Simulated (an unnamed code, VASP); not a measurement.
# BiTeBr: VASP beside the unnamed code, part 2 of 3

Aim: how closely do two programs agree when they are given the same cell, functional and k mesh?

VASP 6.6.1 and the unnamed code.

So far: Starting point; VASP: zone-centre phonons, PBEsol.

In doubt: the program warns that the response may not be converged on this k-mesh, which bears on dielectric and field responses.

### 2. VASP: zone-centre phonons, PBEsol (continued)

Level of this step: PBEsol; plane waves and PAW (Bi_d, Te, Br) (VASP).

OUTCAR, selected parts (step 2):

```text
ion  position               nearest neighbor table
   1  0.000  0.000  0.006-   2 3.02   2 3.02   2 3.02   3 3.08   3 3.08   3 3.08
   2  0.333  0.667  0.272-   1 3.02   1 3.02   1 3.02
   3  0.667  0.333  0.723-   1 3.08   1 3.08   1 3.08

  LATTYP: Found a hexagonal cell.
 ALAT       =     4.2617042215
 C/A-ratio  =     1.5392083973

 Subroutine GETGRP returns: Found  6 space group operations
 (whereof  6 operations were pure point group operations)

The static configuration has the point symmetry C_3v.

 Found     50 irreducible k-points:

   k-points           NKPTS =     50   k-points in BZ     NKDIM =     50   number of bands    NBANDS=     20

   dimension x,y,z NGX =    30 NGY =   30 NGZ =   48
   dimension x,y,z NGXF=    60 NGYF=   60 NGZF=   96

   ENCUT  =  450.0 eV  33.07 Ry    5.75 a.u.   7.37  7.37 11.35*2*pi/ulx,y,z

   NELECT =      28.0000    total number of electrons

 k-points in reciprocal lattice and weights: Automatic mesh
   0.00000000  0.00000000  0.00000000       0.003
   0.12500000 -0.00000000  0.00000000       0.016
   0.25000000 -0.00000000  0.00000000       0.016
   0.37500000 -0.00000000  0.00000000       0.016
   0.50000000 -0.00000000  0.00000000       0.008
   0.12500000  0.12500000  0.00000000       0.016
   0.25000000  0.12500000  0.00000000       0.031
   0.37500000  0.12500000  0.00000000       0.031
   0.25000000  0.25000000  0.00000000       0.016
[...]
0.25000000  0.25000000  0.50000000       0.016
   0.37500000  0.25000000  0.50000000       0.016

 average (electrostatic) potential at core
       1-106.8482       2 -89.8388       3 -61.4591

  Total        0.0031405      0.0031405      0.0025195     -0.0000000      0.0000000     -0.0000000
  in kB        0.0487680      0.0487680      0.0391248     -0.0000000      0.0000000     -0.0000000
  external PRESSURE =       0.0455536 kB  Pullay stress =       0.0000000 kB

  energy-cutoff  :      450.00
  volume of cell :      103.18
      direct lattice vectors                 reciprocal lattice vectors
     4.261704221  0.000000000  0.000000000     0.234647913  0.135474036  0.000000000
    -2.130852111  3.690744119  0.000000000     0.000000000  0.270948071  0.000000000
     0.000000000  0.000000000  6.559650924     0.000000000  0.000000000  0.152447137

 POSITION                                       TOTAL-FORCE (eV/Angst)
 -----------------------------------------------------------------------------------
      0.00000      0.00000      0.03719        -0.000000     -0.000000     -0.001585
     -0.00000      2.46050      1.78098        -0.000000     -0.000000     -0.000001
      2.13085      1.23025      4.74148         0.000000      0.000000      0.001586
 -----------------------------------------------------------------------------------
    total drift:                               -0.000000     -0.000000     -0.000579

 MACROSCOPIC STATIC DIELECTRIC TENSOR (including local field effects in DFT)
 ------------------------------------------------------
          12.400074    -0.000000    -0.000000
          -0.000000    12.400074    -0.000000
           0.000000    -0.000000     7.335007
 ------------------------------------------------------

 PIEZOELECTRIC TENSOR (including local field effects)  for field in x, y, z        (C/m^2)
          XX          YY          ZZ          XY          YZ          ZX
  --------------------------------------------------------------------------------
  x     0.00000    -0.00000    -0.00000    -0.06563    -0.00000     0.16214
  y    -0.06563     0.06563    -0.00000    -0.00000     0.16214    -0.00000
  z     0.03791     0.03791     0.06918    -0.00000     0.00000     0.00000

 BORN EFFECTIVE CHARGES (including local field effects) (in |e|, cummulative output)
 ---------------------------------------------------------------------------------
 ion    1
    1     4.98401    -0.00000     0.00000
    2    -0.00000     4.98401     0.00000
    3     0.00000     0.00000     1.64511
 ion    2
    1    -2.08888     0.00000    -0.00000
    2     0.00000    -2.08888     0.00000
    3    -0.00000     0.00000     0.12618
 ion    3
    1    -2.89513     0.00000    -0.00000
    2     0.00000    -2.89513     0.00000
    3     0.00000     0.00000    -1.77129

 Eigenvectors and eigenvalues of the dynamical matrix
 ----------------------------------------------------

   1 f  =    4.784442 THz    30.061537 2PiTHz  159.591816 cm-1    19.786854 meV
             X         Y         Z           dx          dy          dz
      0.000000  0.000000  0.037190    -0.000000   -0.000000   -0.674982
     -0.000000  2.460496  1.780984     0.000000    0.000000    0.714498
      2.130852  1.230248  4.741477    -0.000000   -0.000000    0.184098

   2 f  =    3.427923 THz    21.538275 2PiTHz  114.343202 cm-1    14.176744 meV
             X         Y         Z           dx          dy          dz
      0.000000  0.000000  0.037190     0.144694   -0.428617   -0.000000
     -0.000000  2.460496  1.780984    -0.266166    0.788445   -0.000000
      2.130852  1.230248  4.741477     0.102582   -0.303872    0.000000

   3 f  =    3.427923 THz    21.538275 2PiTHz  114.343202 cm-1    14.176744 meV
             X         Y         Z           dx          dy          dz
      0.000000  0.000000  0.037190    -0.428617   -0.144694    0.000000
     -0.000000  2.460496  1.780984     0.788445    0.266166    0.000000
      2.130852  1.230248  4.741477    -0.303872   -0.102582   -0.000000

   4 f  =    3.299495 THz    20.731336 2PiTHz  110.059293 cm-1    13.645607 meV
             X         Y         Z           dx          dy          dz
      0.000000  0.000000  0.037190     0.000000    0.000000    0.212397
     -0.000000  2.460496  1.780984    -0.000000   -0.000000    0.427109
      2.130852  1.230248  4.741477    -0.000000    0.000000   -0.878900

   5 f  =    2.258734 THz    14.192044 2PiTHz   75.343256 cm-1     9.341369 meV
             X         Y         Z           dx          dy          dz
      0.000000  0.000000  0.037190     0.172723   -0.511648    0.000000
     -0.000000  2.460496  1.780984    -0.009787    0.028993    0.000000
      2.130852  1.230248  4.741477    -0.269023    0.796915    0.000000

   6 f  =    2.258734 THz    14.192044 2PiTHz   75.343256 cm-1     9.341369 meV
             X         Y         Z           dx          dy          dz
      0.000000  0.000000  0.037190    -0.511648   -0.172723   -0.000000
     -0.000000  2.460496  1.780984     0.028993    0.009787   -0.000000
      2.130852  1.230248  4.741477     0.796915    0.269023   -0.000000

   7 f/i=    0.006469 THz     0.040646 2PiTHz    0.215782 cm-1     0.026753 meV
             X         Y         Z           dx          dy          dz
      0.000000  0.000000  0.037190    -0.271858   -0.655612   -0.000000
     -0.000000  2.460496  1.780984    -0.212085   -0.511462   -0.000000
      2.130852  1.230248  4.741477    -0.166827   -0.402319   -0.000000

   8 f/i=    0.006469 THz     0.040646 2PiTHz    0.215782 cm-1     0.026753 meV
             X         Y         Z           dx          dy          dz
      0.000000  0.000000  0.037190     0.655612   -0.271858   -0.000000
     -0.000000  2.460496  1.780984     0.511462   -0.212085   -0.000000
      2.130852  1.230248  4.741477     0.402319   -0.166827   -0.000000

   9 f/i=    0.011470 THz     0.072068 2PiTHz    0.382599 cm-1     0.047436 meV
             X         Y         Z           dx          dy          dz
      0.000000  0.000000  0.037190    -0.000000    0.000000   -0.706602
     -0.000000  2.460496  1.780984    -0.000000    0.000000   -0.554140
      2.130852  1.230248  4.741477    -0.000000    0.000000   -0.440048

 MACROSCOPIC STATIC DIELECTRIC TENSOR IONIC CONTRIBUTION
 ------------------------------------------------------
          19.695403    -0.000000     0.000000
          -0.000000    19.695403    -0.000000
           0.000000    -0.000000     1.828204
 ------------------------------------------------------

 ELASTIC MODULI CONTR FROM IONIC RELAXATION (kBar)
 Direction    XX          YY          ZZ          XY          YZ          ZX
 --------------------------------------------------------------------------------
 XX        -266.1231    -84.3161   -280.0867      0.0000    174.1597     -0.0000
 YY         -84.3161   -266.1231   -280.0867      0.0000   -174.1597      0.0000
 ZZ        -280.0867   -280.0867   -447.9439      0.0000     -0.0000     -0.0000
 XY           0.0000      0.0000      0.0000    -90.9035      0.0000    172.6672
 YZ         174.1597   -174.1597     -0.0000      0.0000   -336.8249      0.0000
 ZX          -0.0000      0.0000     -0.0000    172.6672      0.0000   -332.4417
 --------------------------------------------------------------------------------

 PIEZOELECTRIC TENSOR IONIC CONTR  for field in x, y, z        (C/m^2)
          XX          YY          ZZ          XY          YZ          ZX
  --------------------------------------------------------------------------------
  x    -0.00000     0.00000    -0.00000     0.20239     0.00000    -0.10893
  y     0.20239    -0.20239    -0.00000     0.00000    -0.15618     0.00000
  z    -0.34713    -0.34713    -0.54031     0.00000     0.00000    -0.00000
```

The dielectric response converges more slowly with the mesh than energies do, so tensor and charges may still move on a finer one.

Measured cost of the runs behind these results (PBEsol, BiTeBr, 3 atoms, k-mesh 8×8×6), on shared hosts:

| program | run | cutoff | hardware | wall time |
| --- | --- | --- | --- | --- |
| VASP | DFPT phonons and dielectric response | 450 eV | 4 MPI ranks of AMD EPYC 7R43 (Zen 3) | not given |
| unnamed code | DFPT phonons | 420 eV | 4 threads of AMD EPYC 7B13 (Zen 3) | 91 s |

[end of part 2 of 3]

[Lines on the potential files, build, host, timing and source positions are cut from VASP's logs without a mark.]

[Logs are printed without paths, hosts, clocks, repeated set-up lines and the standing remarks that a program may print on its own settings, such as how far it seeks lower states.]

[Hosts, paths, dates, database ids (printed as entryN), source tags and the programs' standing remarks are cut or masked in the printed files.]
